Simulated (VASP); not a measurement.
# SrCa (R-3m) in VASP: further runs, part 2 of 2

VASP 6.6.1.

## Step 4: Single point, PBEsol (strained)

File INCAR:

```
PREC = Accurate ; ENCUT = 520
EDIFF = 1E-6 ; ISMEAR = 0
SIGMA = 0.1 ; LREAL = False
LASPH = True ; NELM = 80
ALGO = Fast ; ISIF = 2
LWAVE = False ; LCHARG = False
GGA = PS ; NBANDS = 17
```

File KPOINTS:

```
Automatic mesh
0
Gamma
  12 12 12
```

File POSCAR:

```
SrCa
1.0
    1.9758928389      1.1407822624      6.5379925387
   -1.9758928389      1.1407822624      6.5379925387
    0.0000000000     -2.2815645248      6.5379925387
Sr Ca
1 1
Direct
    0.5000000000      0.5000000000      0.5000000000
    0.0000000000      0.0000000000      0.0000000000
```

Potentials or basis: VASP PAW PBE potentials, release 64 (Sr_sv, Ca_sv).

Run with:

```bash
$ cat potpaw_PBE.64/Sr_sv/POTCAR potpaw_PBE.64/Ca_sv/POTCAR > POTCAR
$ mpirun -np 1 vasp_std > vasp.out
```

OUTCAR:

```text
PREC = Accurate
   ENCUT = 520
   EDIFF = 1E-6
   ISMEAR = 0
   LREAL = False
   LASPH = True
   NELM = 80
   ISIF = 2
   GGA = PS

 ion  position               nearest neighbor table
   1  0.500  0.500  0.500-   2 3.99   2 3.99   2 3.99   2 3.99   2 3.99   2 3.99
   2  0.000  0.000  0.000-   1 3.99   1 3.99   1 3.99   1 3.99   1 3.99   1 3.99

  LATTYP: Found a trigonal (rhomboedric) cell.
 ALAT       =     6.9246576173
 COS(alpha) =     0.8371603501

  Lattice vectors:

 A1 = (   1.9758928389,   1.1407822624,   6.5379925387)
 A2 = (  -1.9758928389,   1.1407822624,   6.5379925387)
 A3 = (   0.0000000000,  -2.2815645248,   6.5379925387)

Analysis of symmetry for initial positions (statically):
=====================================================================
 Subroutine PRICEL returns:
 Original cell was already a primitive cell.

 Routine SETGRP: Setting up the symmetry group for a
 trigonal (rhombohedral) supercell.

 Subroutine GETGRP returns: Found 12 space group operations
 (whereof 12 operations were pure point group operations)
 out of a pool of 12 trial point group operations.

The static configuration has the point symmetry D_3d.

Analysis of symmetry for dynamics (positions and initial velocities):
=====================================================================
 Subroutine PRICEL returns:
 Original cell was already a primitive cell.

 Routine SETGRP: Setting up the symmetry group for a
 trigonal (rhombohedral) supercell.

 Subroutine GETGRP returns: Found 12 space group operations
 (whereof 12 operations were pure point group operations)
 out of a pool of 12 trial point group operations.

The dynamic configuration has the point symmetry D_3d.

 Subroutine INISYM returns: Found 12 space group operations
 (whereof 12 operations are pure point group operations),
 and found     1 'primitive' translations

----------------------------------------------------------------------------------------

                                     Primitive cell

  volume of cell :      88.4223

  direct lattice vectors                    reciprocal lattice vectors
     1.975892839  1.140782262  6.537992539     0.253050160  0.146098578  0.050984049
    -1.975892839  1.140782262  6.537992539    -0.253050160  0.146098578  0.050984049
     0.000000000 -2.281564525  6.537992539     0.000000000 -0.292197157  0.050984049

  length of vectors
     6.924657617  6.924657617  6.924657617     0.296611786  0.296611786  0.296611786

  position of ions in fractional coordinates (direct lattice)
[... 8 lines left out ...]
----------------------------------------------------------------------------------------

 KPOINTS: Automatic mesh

Automatic generation of k-mesh.
 Grid dimensions read from file:
 generate k-points for:   12   12   12

 Generating k-lattice:

  Cartesian coordinates                     Fractional coordinates (reciprocal lattice)
     0.021087513  0.012174882  0.004248671     0.083333333 -0.000000000  0.000000000
    -0.021087513  0.012174882  0.004248671    -0.000000000  0.083333333  0.000000000
     0.000000000 -0.024349763  0.004248671     0.000000000  0.000000000  0.083333333

  Length of vectors
     0.024717649  0.024717649  0.024717649

  Shift w.r.t. Gamma in fractional coordinates (k-lattice)
     0.000000000  0.000000000  0.000000000

 Subroutine IBZKPT returns following result:
 ===========================================

 Found    189 irreducible k-points:

 Following reciprocal coordinates:
            Coordinates               Weight
  0.000000  0.000000  0.000000      1.000000
  0.083333 -0.000000 -0.000000      6.000000
  0.166667 -0.000000 -0.000000      6.000000
  0.250000  0.000000  0.000000      6.000000
  0.333333 -0.000000  0.000000      6.000000
  0.416667  0.000000 -0.000000      6.000000
[... 16 lines left out ...]
  0.500000  0.166667 -0.000000     12.000000
 -0.416667  0.166667  0.000000     12.000000
 [... further k-points ...]
   k-points           NKPTS =    189   k-points in BZ     NKDIM =    189   number of bands    NBANDS=     17
   number of dos      NEDOS =    301   number of ions     NIONS =      2
   total plane-waves  NPLWV = 157464
   dimension x,y,z NGX =    54 NGY =   54 NGZ =   54
   dimension x,y,z NGXF=   108 NGYF=  108 NGZF=  108
   ions per type =               1   1
   NGX,Y,Z   is equivalent  to a cutoff of  12.96, 12.96, 12.96 a.u.
   NGXF,Y,Z  is equivalent  to a cutoff of  25.93, 25.93, 25.93 a.u.
 SYSTEM =  unknown system
   PREC   = accura    normal or accurate (medium, high low for compatibility)
   ISTART =      0    job   : 0-new  1-cont  2-samecut
   ICHARG =      2    charge: 1-file 2-atom 10-const
   ISPIN  =      1    spin polarized calculation?
   LNONCOLLINEAR =      F non collinear calculations
   LSORBIT =      F    spin-orbit coupling
   LASPH  =      T    aspherical Exc in radial PAW
   ENCUT  =  520.0 eV  38.22 Ry    6.18 a.u.  12.88 12.88 12.88*2*pi/ulx,y,z
   NELM   =     80;   NELMIN=  2; NELMDL= -5     # of ELM steps
   EDIFF  = 0.1E-05   stopping-criterion for ELM
   LREAL  =      F    real-space projection
   EDIFFG = 0.1E-04   stopping-criterion for IOM
   NSW    =      0    number of steps for IOM
   IBRION =     -1    ionic relax: 0-MD 1-quasi-New 2-CG
   NFREE  =      0    steps in history (QN), initial steepest desc. (CG)
   ISIF   =      2    stress and relaxation
   ISYM   =      2    0-nonsym 1-usesym 2-fastsym
   POTIM  = 0.5000    time-step for ionic-motion
   TEBEG  =    0.0;   TEEND  =   0.0 temperature during run
   PSTRESS=    0.0 pullay stress
   NELECT =      20.0000    total number of electrons
   NUPDOWN=      -1.0000    fix difference up-down
   EMIN   =  10.00;   EMAX   =-10.00  energy-range for DOS
   EFERMI =   0.00;   METHOD = LEGACY
   ISMEAR =     0;   SIGMA  =   0.10  broadening in eV -4-tet -1-fermi 0-gaus
   EFERMI_NEDOS =   21; number of points for ismear=-14 and -15
   IALGO  =     68    algorithm
   IMIX   =      4    mixing-type and parameters
     AMIX     =   0.40;   BMIX     =  1.00
     AMIX_MAG =   1.60;   BMIX_MAG =  1.00
  volume/ion in A,a.u.               =      44.21       298.35
  Fermi-wavevector in a.u.,A,eV,Ry     =   0.997465  1.884935 13.536925  0.994936
  Thomas-Fermi vector in A             =   2.129623
   LORBIT       =      0    0 simple, 1 ext, 2 COOP (PROOUT), +10 PAW based schemes
   GGA     = PS    functional components
   LHFCALC =     F    Hartree Fock is set to
   AEXX    =    0.0000 exact exchange contribution
   IVDW    =     0    specifies the selected vdW correction
   LEPSILON=     F    determine dielectric tensor
   LRPA    =     F    only Hartree local field effects (RPA)
 non-spin polarized calculation
 RMM-DIIS sequential band-by-band and
 Gauss-broadening in eV      SIGMA  =   0.10
  energy-cutoff  :      520.00
  volume of cell :       88.42
 maximum number of plane-waves:      2425
 NGX is ok and might be reduce to    54
   NGX = 25   NGY = 25   NGZ = 25

 number of electron      20.0000001 magnetization

 Free energy of the ion-electron system (eV)
  ---------------------------------------------------
  ext. energy  EPLUGINS =         0.00000000
  ---------------------------------------------------
  free energy    TOTEN  =        -3.92267895 eV

  energy without entropy =       -3.90801892  energy(sigma->0) =       -3.91534893

 E-fermi :   2.0243     XC(G=0):  -7.9033

 val. band max:        2.0190339433   @ k =  -0.2500   0.1667   0.0000
 cond. band min:       2.0252761778   @ k =  -0.0833   0.4167   0.0833
 fundamental gap:      0.0062422345
 Fermi energy:         2.0243010466

 k-point     1 :       0.0000    0.0000    0.0000
  band No.  band energies     occupation
      1     -39.8867      2.00000
      2     -34.1242      2.00000
      3     -20.9668      2.00000
      4     -20.8990      2.00000
      5     -20.8990      2.00000
      6     -16.1499      2.00000
[... 9 lines left out ...]
     16       4.4631      0.00000
     17       5.6943      0.00000
[... 441 lines left out ...]
 k-point    24 :      -0.4167    0.1667    0.0000
  band No.  band energies     occupation
      1     -39.8782      2.00000
      2     -34.0956      2.00000
      3     -20.9863      2.00000
      4     -20.9515      2.00000
      5     -20.9371      2.00000
      6     -16.3077      2.00000
[... 9 lines left out ...]
     16       5.1644      0.00000
     17       6.0415      0.00000

 [... further k-points ...]

------------------------ aborting loop because EDIFF is reached ----------------------------------------

  FORCE on cell =-STRESS in cart. coord.  units (eV):
  Direction    XX          YY          ZZ          XY          YZ          ZX
  --------------------------------------------------------------------------------------
  -------------------------------------------------------------------------------------
  Total        0.4030849      0.4030849      0.1796162      0.0000000     -0.0000000      0.0000000
  in kB        7.3037404      7.3037404      3.2545749      0.0000000     -0.0000000      0.0000000
  external PRESSURE =       5.9540186 kB  Pullay stress =       0.0000000 kB

 VOLUME and BASIS-vectors are now :
 -----------------------------------------------------------------------------
  energy-cutoff  :      520.00
  volume of cell :       88.42
      direct lattice vectors                 reciprocal lattice vectors
     1.975892839  1.140782262  6.537992539     0.253050160  0.146098578  0.050984049
    -1.975892839  1.140782262  6.537992539    -0.253050160  0.146098578  0.050984049
     0.000000000 -2.281564525  6.537992539     0.000000000 -0.292197157  0.050984049

 POSITION                                       TOTAL-FORCE (eV/Angst)
 -----------------------------------------------------------------------------------
      0.00000      0.00000      9.80699         0.000000      0.000000     -0.000000
      0.00000      0.00000      0.00000         0.000000     -0.000000      0.000000
 -----------------------------------------------------------------------------------
    total drift:                                0.000000      0.000000      0.000000

  FREE ENERGIE OF THE ION-ELECTRON SYSTEM (eV)
  ---------------------------------------------------
  free  energy   TOTEN  =        -3.9226789497 eV

  energy  without entropy=       -3.9080189176  energy(sigma->0) =       -3.91534893
```

OSZICAR:

```text
N       E                     dE             d eps       ncg     rms          rms(c)
DAV:   1     0.140513967099E+03    0.14051E+03   -0.95066E+03  6426   0.104E+03
DAV:   2     0.381058537009E+01   -0.13670E+03   -0.13450E+03  7755   0.272E+02
DAV:   3    -0.373975855597E+01   -0.75503E+01   -0.74911E+01 11959   0.498E+01
[... 29 lines left out ...]
RMM:  33    -0.392267491382E+01   -0.14356E-05   -0.13496E-05  6754   0.139E-02    0.524E-04
RMM:  34    -0.392267625479E+01   -0.13410E-05   -0.13489E-05  5522   0.118E-02    0.679E-04
RMM:  35    -0.392267722443E+01   -0.96964E-06   -0.10310E-05  5343   0.110E-02    0.122E-03
RMM:  36    -0.392267820788E+01   -0.98345E-06   -0.10146E-05  5275   0.102E-02    0.159E-03
RMM:  37    -0.392267894974E+01   -0.74185E-06   -0.79821E-06  5211   0.952E-03
   1 F= -.39226789E+01 E0= -.39153489E+01  d E =-.146600E-01
```

stdout:

```text
POSCAR found type information on POSCAR SrCa
 POSCAR found :  2 types and       2 ions
 scaLAPACK will be used
 -----------------------------------------------------------------------------
|                                                                             |
|                                                                             |
|     You enforced a specific xc type in the INCAR file but a different       |
|     I HOPE YOU KNOW WHAT YOU ARE DOING!                                     |
|                                                                             |
 -----------------------------------------------------------------------------

 LDA part: xc-table for (Slater+PW92), standard interpolation
 POSCAR, INCAR and KPOINTS ok, starting setup
 FFT: planning ... GRIDC
 FFT: planning ... GRID_SOFT
 FFT: planning ... GRID
 WAVECAR not read
 entering main loop
WARNING in EDDRMM: call to ZHEGV failed, returncode =   6  3     14
WARNING in EDDRMM: call to ZHEGV failed, returncode =   8  4     11
WARNING in EDDRMM: call to ZHEGV failed, returncode =   8  4     11
WARNING in EDDRMM: call to ZHEGV failed, returncode =   8  4     15
WARNING in EDDRMM: call to ZHEGV failed, returncode =   6  3     17
```

Wall time 33 min (1 thread of Intel Xeon Platinum 8488C (Sapphire Rapids), shared host); peak memory 0.59 GiB.

What came out:

```yaml
Free_energy: -3.9227 eV
Pressure: 0.6 GPa
Band_gap_on_the_k_mesh: zero (bands 10 and 11 overlap by 0.08 eV)
```

Caveat: the cell differs from its parent crystal (strained); the PAW data sets were made with another functional, which shifts forces and pressure a little.

## Step 5: The runs side by side

```csv
cell,gap on the mesh (eV),pressure (GPa)
"a = 6.900 Å, angles 34.1°, 2 atoms",none,0.0
"a = 6.882 Å, angles 35.5°, 2 atoms",none,-0.8
"a = 6.925 Å, angles 33.2°, 2 atoms",none,0.6
```

Alike in all rows: task single point; level PBEsol; potentials or basis VASP PAW PBE potentials, release 64 (Sr_sv, Ca_sv); no spin polarisation; k mesh 12 × 12 × 12; cutoff (eV) 520; smearing gaussian 0.1 eV.

Caveats: the PAW data sets were made with another functional, which shifts forces and pressure a little.

Total energies depend on the potentials used, so only differences within one code and one set of settings carry meaning.
